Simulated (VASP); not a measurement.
# ZrS2 with LDA: from relaxation to properties, part 2 of 5

How well does LDA reproduce what experiment finds for ZrS2? The cell is relaxed first, and properties follow on it. The start is a computed cell from the Materials Project.

VASP 6.6.1; LDA; plane waves and PAW (Zr_sv, S).

So far, gap on the k-mesh (eV): step 2 (relaxing cell and atoms (LDA)) 0.513.

## Step 3: Second relaxation

The basis stayed that of the start cell while the cell moved. A rerun from the cell reached resets it; the error of the finite cutoff stays.

File INCAR:

```
SYSTEM = ZrS2
PREC = Accurate
ENCUT = 400
EDIFF = 1E-06
NELM = 100
ISMEAR = 0
SIGMA = 0.05
LREAL = .FALSE.
ALGO = Normal
GGA = CA
NBANDS = 18
LORBIT = 11
LWAVE = .FALSE.
LCHARG = .FALSE.
KPAR = 2
IBRION = 2
NSW = 60
ISIF = 3
EDIFFG = -0.01
```

File POSCAR:

```
ZrS2
1.0
    3.5966048044      0.0000000000      0.0000000000
   -1.7983024022      3.1147511279      0.0000000000
    0.0000000000      0.0000000000      5.6381055781
Zr S
1 2
Direct
    0.0000000000      0.0000000000      0.0000000000
    0.6666666700      0.3333333300      0.7424126878
    0.3333333300      0.6666666700      0.2575873122
```

File KPOINTS:

```
Automatic mesh
0
Gamma
7 7 4
0 0 0
```

The projector-augmented-wave data sets are Zr_sv and S (LDA family, release 64).

Launch:

```sh
$ mpirun -np 2 vasp_std
```

The log of the run:

```text
[... set-up lines as in an earlier step ...]
 entering main loop
       N       E                     dE             d eps       ncg     rms          rms(c)
DAV:   1     0.139593101839E+03    0.13959E+03   -0.10656E+04  1008   0.102E+03
DAV:   2    -0.174763065004E+02   -0.15707E+03   -0.15411E+03  1306   0.266E+02
DAV:   3    -0.251862094761E+02   -0.77099E+01   -0.76849E+01  1700   0.539E+01
DAV:   4    -0.253288795059E+02   -0.14267E+00   -0.14256E+00  1400   0.672E+00
DAV:   5    -0.253322272282E+02   -0.33477E-02   -0.33473E-02  1544   0.863E-01    0.176E+01
DAV:   6    -0.234891137706E+02    0.18431E+01   -0.61337E+00  1172   0.140E+01    0.844E+00
DAV:   7    -0.233989083792E+02    0.90205E-01   -0.57937E-01  1412   0.422E+00    0.387E+00
DAV:   8    -0.233930754506E+02    0.58329E-02   -0.84801E-02  1314   0.168E+00    0.721E-01
DAV:   9    -0.233914089824E+02    0.16665E-02   -0.10121E-02  1160   0.692E-01    0.448E-01
DAV:  10    -0.233914844247E+02   -0.75442E-04   -0.18227E-03  1344   0.316E-01    0.307E-01
DAV:  11    -0.233914232463E+02    0.61178E-04   -0.13150E-04  1262   0.912E-02    0.600E-02
DAV:  12    -0.233914236674E+02   -0.42117E-06   -0.28834E-05  1252   0.347E-02    0.273E-02
DAV:  13    -0.233914224397E+02    0.12278E-05   -0.66459E-06  1128   0.150E-02    0.796E-03
DAV:  14    -0.233914224181E+02    0.21581E-07   -0.21521E-07   644   0.293E-03
   1 F= -.23391422E+02 E0= -.23391422E+02  d E =-.233914E+02
 curvature:   0.00 expect dE= 0.000E+00 dE for cont linesearch  0.000E+00
 trial: gam= 0.00000 g(F)=  0.309E-05 g(S)=  0.603E-06 ort = 0.000E+00 (trialstep = 0.100E+01)
 search vector abs. value=  0.370E-05
 reached required accuracy - stopping structural energy minimisation
```

Elapsed: 17 s, on 2 MPI ranks of Intel Xeon Platinum 8488C (Sapphire Rapids), shared host; peak memory 0.27 GiB; 22 s of CPU time.

From OUTCAR (step 3):

```text
  LATTYP: Found a hexagonal cell.
 ALAT       =     3.5966048044
 C/A-ratio  =     1.5676188752

The static configuration has the point symmetry D_3d.

 Found     28 irreducible k-points:

   ENCUT  =  400.0 eV  29.40 Ry    5.42 a.u.   5.87  5.87  9.19*2*pi/ulx,y,z

   NELECT =      24.0000    total number of electrons

 E-fermi :   5.8570

 k-point     1 :       0.0000    0.0000    0.0000
  band No.  band energies     occupation
    ...
      8       2.4562      2.00000
      9       2.4562      2.00000
     10       5.3138      2.00000
     11       5.3138      2.00000
     12       5.5675      2.00000
     13       6.8406      0.00000
     14       6.8406      0.00000
     15       7.5258      0.00000
     16      10.1851      0.00000
     17      10.1851      0.00000
    ...

 k-point     2 :       0.1429    0.0000    0.0000
  band No.  band energies     occupation
    ...
      8       2.2822      2.00000
      9       2.5876      2.00000
     10       4.0351      2.00000
     11       4.7544      2.00000
     12       5.4141      2.00000
     13       6.8764      0.00000
     14       7.4587      0.00000
     15       7.7874      0.00000
     16       9.9356      0.00000
     17      10.2165      0.00000
    ...

  Total        0.0008569      0.0008569     -0.0060046     -0.0000000      0.0000000     -0.0000000
  in kB        0.0217365      0.0217365     -0.1523159     -0.0000000      0.0000000     -0.0000000
  external PRESSURE =      -0.0362810 kB  Pullay stress =       0.0000000 kB

  energy-cutoff  :      400.00
  volume of cell :       63.16
      direct lattice vectors                 reciprocal lattice vectors
     3.596604804  0.000000000  0.000000000     0.278040000  0.160526469  0.000000000
    -1.798302402  3.114751128  0.000000000     0.000000000  0.321052938  0.000000000
     0.000000000  0.000000000  5.638105578     0.000000000  0.000000000  0.177364540

 POSITION                                       TOTAL-FORCE (eV/Angst)
 -----------------------------------------------------------------------------------
      0.00000      0.00000      0.00000         0.000000      0.000000      0.000000
      1.79830      1.03825      4.18580         0.000000      0.000000      0.005663
     -0.00000      2.07650      1.45230        -0.000000     -0.000000     -0.005663
 -----------------------------------------------------------------------------------
    total drift:                                0.000000      0.000000      0.000000

  FREE ENERGIE OF THE ION-ELECTRON SYSTEM (eV)
  ---------------------------------------------------
  free  energy   TOTEN  =       -23.3914224181 eV

  energy  without entropy=      -23.3914224181  energy(sigma->0) =      -23.39142242

 total charge
# of ion       s       p       d       tot
------------------------------------------
    1        2.181   6.031   1.524   9.735
    2        1.346   2.404   0.000   3.750
    3        1.346   2.404   0.000   3.750
--------------------------------------------------
tot          4.872  10.839   1.524  17.235

[... 5 parts as in an earlier step ...]

[... 6 further parts left out ...]
```

CONTCAR:

```
ZrS2
   1.00000000000000
     3.5966048044000001    0.0000000000000000    0.0000000000000000
    -1.7983024022000000    3.1147511279000000    0.0000000000000000
     0.0000000000000000    0.0000000000000000    5.6381055781000002
  Zr              S
     1     2
Direct
     0.0000000000000000    0.0000000000000000    0.0000000000000000
     0.6666666699999979    0.3333333300000021    0.7424126877999981
     0.3333333300000021    0.6666666699999979    0.2575873122000019
```

Little changed from the start: no atom moved by 0.005 Å and no cell edge by 0.1 %.

This step gave:

- free energy (TOTEN): -23.39 eV
- Fermi energy: 5.857 eV
- pressure: -0.003628 GPa
- SCF cycles over all ionic steps: 14
- gap on the k-mesh: 0.5136 eV

It ends with a largest force of 0.006 eV/Å and a pressure of 0.00 GPa. The volume moved by under 0.01 %: the run met its threshold at the first step.

## Step 4: Density, ELF and potential (LDA)

The relaxed cell gets a fresh self-consistent run, on a basis set for its own volume, to fix the density and to check the remaining stress.

Edit INCAR of step 3 so:

```diff
@@ -13,7 +13,5 @@
 LWAVE = .FALSE.
-LCHARG = .FALSE.
-KPAR = 2
-IBRION = 2
-NSW = 60
-ISIF = 3
-EDIFFG = -0.01
+LCHARG = .TRUE.
+ISIF = 2
+LELF = .TRUE.
+LVHAR = .TRUE.
```

POSCAR is that of step 3.

KPOINTS is that of step 3.

Launch:

```sh
$ mpirun -np 2 vasp_std
```

The log of the run:

```text
[banner, memory and clock lines left out]
running    2 mpi-ranks, on    1 nodes
 distrk:  each k-point on    2 cores,    1 groups
 distr:  one band on    1 cores,    2 groups

 POSCAR found type information on POSCAR ZrS
 POSCAR found :  2 types and       3 ions
 LDA part: xc-table for (Slater(with rela. corr.)+CA(PZ))
 , standard interpolation
 POSCAR, INCAR and KPOINTS ok, starting setup
 FFT: planning ... GRIDC
 FFT: planning ... GRID_SOFT
 FFT: planning ... GRID
 WAVECAR not read
 entering main loop
       N       E                     dE             d eps       ncg     rms          rms(c)
[... 1 cycle as in an earlier step ...]
DAV:   2    -0.174763065005E+02   -0.15707E+03   -0.15411E+03  1306   0.266E+02
DAV:   3    -0.251862094762E+02   -0.77099E+01   -0.76849E+01  1700   0.539E+01
[... 2 cycles as in an earlier step ...]
DAV:   6    -0.234891137707E+02    0.18431E+01   -0.61337E+00  1172   0.140E+01    0.844E+00
[... 1 cycle as in an earlier step ...]
DAV:   8    -0.233930754507E+02    0.58329E-02   -0.84801E-02  1314   0.168E+00    0.721E-01
[... 3 cycles as in an earlier step ...]
DAV:  12    -0.233914236674E+02   -0.42113E-06   -0.28834E-05  1252   0.347E-02    0.273E-02
DAV:  13    -0.233914224397E+02    0.12277E-05   -0.66459E-06  1128   0.150E-02    0.796E-03
DAV:  14    -0.233914224181E+02    0.21599E-07   -0.21521E-07   644   0.293E-03
   1 F= -.23391422E+02 E0= -.23391422E+02  d E =-.164554E-11
```

It took 19 s on 2 MPI ranks; peak memory 0.23 GiB.

OUTCAR, selected parts (step 4):

```text
The static configuration has the point symmetry D_3d.

 Found     28 irreducible k-points:

   NELECT =      24.0000    total number of electrons

 E-fermi :   5.8570

  Total        0.0008569      0.0008569     -0.0060046     -0.0000000      0.0000000      0.0000000
  in kB        0.0217362      0.0217362     -0.1523163     -0.0000000      0.0000000      0.0000000
  external PRESSURE =      -0.0362813 kB  Pullay stress =       0.0000000 kB

 POSITION                                       TOTAL-FORCE (eV/Angst)
 -----------------------------------------------------------------------------------
      0.00000      0.00000      0.00000         0.000000      0.000000      0.000000
      1.79830      1.03825      4.18580         0.000000      0.000000      0.005663
     -0.00000      2.07650      1.45230        -0.000000      0.000000     -0.005663
 -----------------------------------------------------------------------------------
    total drift:                                0.000000      0.000000      0.000000

[... 18 parts as in an earlier step ...]
```

This step gave:

```
SCF cycles : 14
```

Valence electrons inside each PAW sphere by angular momentum. Sphere charges, by row:

```tsv
atom	s (e)	p (e)	d (e)	tot (e)
Zr1	2.181	6.031	1.524	9.735
S2	1.346	2.404	0	3.75
S3	1.346	2.404	0	3.75
```

ELF in the ac plane at fractional y = 0.000, with atoms of Zr within 0.2 Å of it. It is the smooth field of the valence electrons, not physical close to the nuclei.

Ten even steps from '0' (0.01) to '9' (0.80), each cell a mean:
```
99962123213799
99842355422599
87523578752357
22125899974212
00147999996310
00258999997410
00247899986310
00135788765210
00012344432100
00000111100000
00000000000000
00001233321000
00124677654200
00147899986310
00258999997410
00147999997310
11126899985211
65323688863246
99842356532589
99962133212799
89972122113899
```
Columns run along a (3.6 Å), rows up along c (5.6 Å). Atoms in or near the plane, at fractional coordinates: Zr at (0.00, 0.00).

Electrostatic potential energy in the ac plane at fractional y = 0.000, with atoms of Zr within 0.2 Å of it. With pseudopotentials it is smooth inside the atoms' cores, unlike the true potential.

Ten even steps from '0' (-65 eV) to '9' (5 eV), each cell a mean:
```
00147899986300
01258999987420
33578999998753
77889999999887
88999998999998
99999999999999
99999999999999
99999999999999
99999999999999
99999999999999
99999999999999
99999999999999
99999999999999
99999999999999
99999999999999
99999998999999
77889999999887
45688999998764
11368999988531
00147899987310
00037899986200
```
Columns run along a (3.6 Å; values clipped at the 3rd and 97th percentile), rows up along c (5.6 Å). Atoms in or near the plane, at fractional coordinates: Zr at (0.00, 0.00).

Valence density in the ac plane at fractional y = 0.000, with atoms of Zr within 0.2 Å of it. It is the smooth field of the valence electrons, not physical close to the nuclei.

Ten steps, logarithmic in the rise over the least value, from '0' (0.0 e/Å³) to '9' (5.6 e/Å³), each cell a mean:
```
99864322234789
98754333334678
76543333333466
44333444433334
22233444443322
11223344433221
11122334332211
00112233322110
00001122211000
00000111110000
00000111110000
00001122111000
00011222221100
01122333332111
11123344433211
22233444443222
43333444443333
66543334333456
88753333334578
99864322334789
99874322235799
```
Columns run along a (3.6 Å), rows up along c (5.6 Å). Atoms in or near the plane, at fractional coordinates: Zr at (0.00, 0.00).

In this run the pressure is 0.00 GPa, small enough to go on.

## Step 5: Band structure (LDA)

Levels along the symmetry lines show where the bands peak and cross; KPOINTS_OPT computes them in the converged potential.

File INCAR:

```
SYSTEM = ZrS2
PREC = Accurate
ENCUT = 400
EDIFF = 1E-06
NELM = 100
ISMEAR = 0
SIGMA = 0.05
LREAL = .FALSE.
ALGO = Normal
GGA = CA
NBANDS = 25
LORBIT = 11
LWAVE = .FALSE.
LCHARG = .FALSE.
KPAR = 2
```

POSCAR is that of step 4.

KPOINTS is that of step 4.

File KPOINTS_OPT:

```
Line mode
16
Line-mode
Reciprocal
  0.00000000   0.00000000   0.00000000 GAMMA
  0.50000000   0.00000000   0.00000000 M

  0.50000000   0.00000000   0.00000000 M
  0.33333333   0.33333333   0.00000000 K

  0.33333333   0.33333333   0.00000000 K
  0.00000000   0.00000000   0.00000000 GAMMA

  0.00000000   0.00000000   0.00000000 GAMMA
  0.00000000   0.00000000   0.50000000 A

  0.00000000   0.00000000   0.50000000 A
  0.50000000   0.00000000   0.50000000 L

  0.50000000   0.00000000   0.50000000 L
  0.33333333   0.33333333   0.50000000 H

  0.33333333   0.33333333   0.50000000 H
  0.00000000   0.00000000   0.50000000 A

  0.50000000   0.00000000   0.50000000 L
  0.50000000   0.00000000   0.00000000 M

  0.33333333   0.33333333   0.00000000 K
  0.33333333   0.33333333   0.50000000 H
```

Launch:

```sh
$ mpirun -np 2 vasp_std
```

The log of the run:

```text
[... set-up lines as in an earlier step ...]
 entering main loop
       N       E                     dE             d eps       ncg     rms          rms(c)
DAV:   1     0.131558265498E+03    0.13156E+03   -0.10067E+04  1400   0.732E+02
DAV:   2    -0.178991700402E+02   -0.14946E+03   -0.14375E+03  1680   0.211E+02
DAV:   3    -0.251834313626E+02   -0.72843E+01   -0.72136E+01  2253   0.411E+01
DAV:   4    -0.253306757700E+02   -0.14724E+00   -0.14707E+00  1904   0.503E+00
DAV:   5    -0.253322487661E+02   -0.15730E-02   -0.15729E-02  2022   0.521E-01    0.176E+01
DAV:   6    -0.234984838821E+02    0.18338E+01   -0.44222E+00  1528   0.101E+01    0.829E+00
DAV:   7    -0.233993956819E+02    0.99088E-01   -0.37010E-01  1654   0.308E+00    0.392E+00
DAV:   8    -0.233938666792E+02    0.55290E-02   -0.79733E-02  1804   0.130E+00    0.816E-01
DAV:   9    -0.233914823522E+02    0.23843E-02   -0.64146E-03  1640   0.489E-01    0.406E-01
DAV:  10    -0.233914491953E+02    0.33157E-04   -0.17082E-03  1697   0.210E-01    0.195E-01
DAV:  11    -0.233914218653E+02    0.27330E-04   -0.93379E-05  1627   0.557E-02    0.510E-02
DAV:  12    -0.233914225684E+02   -0.70316E-06   -0.14193E-05  1658   0.253E-02    0.105E-02
DAV:  13    -0.233914224040E+02    0.16442E-06   -0.10533E-06  1101   0.689E-03
   1 F= -.23391422E+02 E0= -.23391422E+02  d E =-.102505E-11
 Start KPOINTS_OPT (optional k-point list driver)
k-point batch [1-28\144]
       N       E                     dE             ncg
DAV:   1    -0.146497782766E+04   -0.16232E+05     1408
DAV:   2    -0.556509422468E+04   -0.41001E+04     1713
DAV:   3    -0.576366698051E+04   -0.19857E+03     2202
DAV:   4    -0.576797376088E+04   -0.43068E+01     1942
DAV:   5    -0.576802823019E+04   -0.54469E-01     1910
DAV:   6    -0.576802891835E+04   -0.68816E-03     1904
DAV:   7    -0.576802893383E+04   -0.15483E-04     1806
DAV:   8    -0.576802893413E+04   -0.29981E-06     1264
[...]
k-point batch [141-144\144]
       N       E                     dE             ncg
DAV:   1     0.179530809357E+05   -0.34248E+04      200
DAV:   2     0.173688774585E+05   -0.58420E+03      255
DAV:   3     0.173391543343E+05   -0.29723E+02      327
DAV:   4     0.173382319513E+05   -0.92238E+00      264
DAV:   5     0.173382220926E+05   -0.98587E-02      237
DAV:   6     0.173382219297E+05   -0.16291E-03      264
DAV:   7     0.173382219250E+05   -0.46455E-05      260
DAV:   8     0.173382219250E+05   -0.50797E-07      192
```

It took 70 s on 2 MPI ranks; peak memory 0.33 GiB.

Parts of OUTCAR (step 5):

```text
   k-points           NKPTS =     28   k-points in BZ     NKDIM =     28   number of bands    NBANDS=     25

   NELECT =      24.0000    total number of electrons

 E-fermi :   5.8543

 k-point     1 :       0.0000    0.0000    0.0000
  band No.  band energies     occupation
    ...
      8       2.4561      2.00000
      9       2.4561      2.00000
     10       5.3138      2.00000
     11       5.3138      2.00000
     12       5.5675      2.00000
     13       6.8405      0.00000
     14       6.8405      0.00000
     15       7.5256      0.00000
     16      10.1850      0.00000
     17      10.1850      0.00000
    ...

  Total        0.0002084      0.0002084     -0.0051934      0.0000000     -0.0000000     -0.0000000
  in kB        0.0052859      0.0052859     -0.1317392      0.0000000     -0.0000000     -0.0000000
  external PRESSURE =      -0.0403892 kB  Pullay stress =       0.0000000 kB

 POSITION                                       TOTAL-FORCE (eV/Angst)
 -----------------------------------------------------------------------------------
      0.00000      0.00000      0.00000        -0.000000      0.000000     -0.000000
      1.79830      1.03825      4.18580         0.000000     -0.000000      0.006323
     -0.00000      2.07650      1.45230         0.000000      0.000000     -0.006323
 -----------------------------------------------------------------------------------
    total drift:                                0.000000      0.000000      0.000000

  FREE ENERGIE OF THE ION-ELECTRON SYSTEM (eV)
  ---------------------------------------------------
  free  energy   TOTEN  =       -23.3914224040 eV

  energy  without entropy=      -23.3914224040  energy(sigma->0) =      -23.39142240

[... 8 parts as in an earlier step ...]

[... 8 further parts left out ...]
```

Numbers from this step:

```
SCF cycles                        : 13
bands                             : 25
Fermi energy                      : 5.854 eV
pressure                          : -0.004039 GPa
least gap on mesh and path        : 0.4405 eV
least direct gap on mesh and path : 1.273 eV
conduction bottom at k            : 0.5, 0, 0.5
```

The electronic bands at the labelled points (eV, zero at the valence-band top; v1 is the highest filled band, c1 the lowest empty one):

```tsv
point	v4	v3	v2	v1	c1	c2	c3	c4
Γ	-3.11	-0.25	-0.25	0.00	1.27	1.27	1.96	4.62
0.53 of the way	-3.00	-2.79	-1.35	-0.90	1.01	2.52	2.78	5.02
M	-2.89	-2.77	-2.34	-1.55	0.68	3.16	3.53	5.77
0.53 of the way	-2.81	-2.67	-2.45	-1.83	1.61	3.04	3.17	4.93
K	-3.88	-2.45	-2.45	-1.63	1.98	3.04	3.04	4.85
0.47 of the way	-3.42	-2.66	-2.13	-0.95	1.50	2.28	3.24	4.23
Γ	-3.11	-0.25	-0.25	0.00	1.27	1.27	1.96	4.62
0.53 of the way	-3.07	-1.21	-0.39	-0.39	1.24	1.24	2.32	4.95
A	-3.04	-2.40	-0.49	-0.49	1.21	1.21	2.43	5.25
0.47 of the way	-2.86	-2.32	-1.23	-1.11	1.03	2.46	3.10	4.28
L	-3.03	-2.68	-1.09	-0.88	0.44	3.15	3.52	4.98
0.47 of the way	-2.89	-2.67	-1.91	-1.28	1.11	3.03	3.17	4.75
H	-3.36	-2.54	-2.10	-2.10	2.13	2.54	2.54	5.68
0.47 of the way	-2.66	-2.20	-2.09	-1.08	1.79	1.84	3.36	4.54
A	-3.04	-2.40	-0.49	-0.49	1.21	1.21	2.43	5.25
jump to L	-3.03	-2.68	-1.09	-0.88	0.44	3.15	3.52	4.98
0.47 of the way	-2.93	-2.62	-1.52	-1.29	0.60	3.16	3.53	5.31
M	-2.89	-2.77	-2.34	-1.55	0.68	3.16	3.53	5.77
jump to K	-3.88	-2.45	-2.45	-1.63	1.98	3.04	3.04	4.85
0.47 of the way	-3.78	-2.29	-2.29	-1.97	2.05	2.79	2.79	5.22
H	-3.36	-2.54	-2.10	-2.10	2.13	2.54	2.54	5.68
```

Of the projections kept (Zr, S), the largest for each band there; the rest of the weight can lie on other orbitals:

```tsv
point	v4	v3	v2	v1	c1	c2	c3	c4
Γ	S 0.53	S 0.98	S 0.98	S 0.99	Zr 0.98	Zr 0.98	Zr 0.87	Zr 0.62
M	S 0.91	S 0.57	S 0.92	S 0.94	Zr 0.73	Zr 1.00	Zr 0.93	Zr 0.88
K	S 0.68	S 0.74	S 0.74	S 0.91	Zr 0.95	Zr 0.75	Zr 0.75	Zr 0.86
Γ	S 0.53	S 0.98	S 0.98	S 0.99	Zr 0.98	Zr 0.98	Zr 0.87	Zr 0.62
A	S 0.52	S 0.99	S 0.98	S 0.98	Zr 0.98	Zr 0.98	Zr 0.74	Zr 0.60
L	S 0.60	S 0.65	S 0.93	S 0.95	Zr 0.85	Zr 1.00	Zr 0.94	Zr 0.75
```

The path lowers the gap by 0.07 eV against the mesh alone, so a band edge lies off the mesh.

On this path the gap is indirect, 0.44 eV, with the valence top at Γ and the conduction bottom at L. The least direct gap is 1.27 eV.

(Continued in part 3 of 5.)

[Lines on the potential files, build, host, timing and source positions are cut from VASP's logs without a mark.]

[Logs are printed without paths, hosts, clocks, repeated set-up lines and the standing remarks that a program may print on its own settings, such as how far it seeks lower states.]

[Hosts, paths, dates, database ids (printed as entryN), source tags and the programs' standing remarks are cut or masked in the printed files.]

[A measured line is paired with the nearest computed mode of its activity, which favours agreement.]

[In band tables of VASP the shares of atoms and orbitals are scaled to a sum of 1 inside the atoms' spheres.]
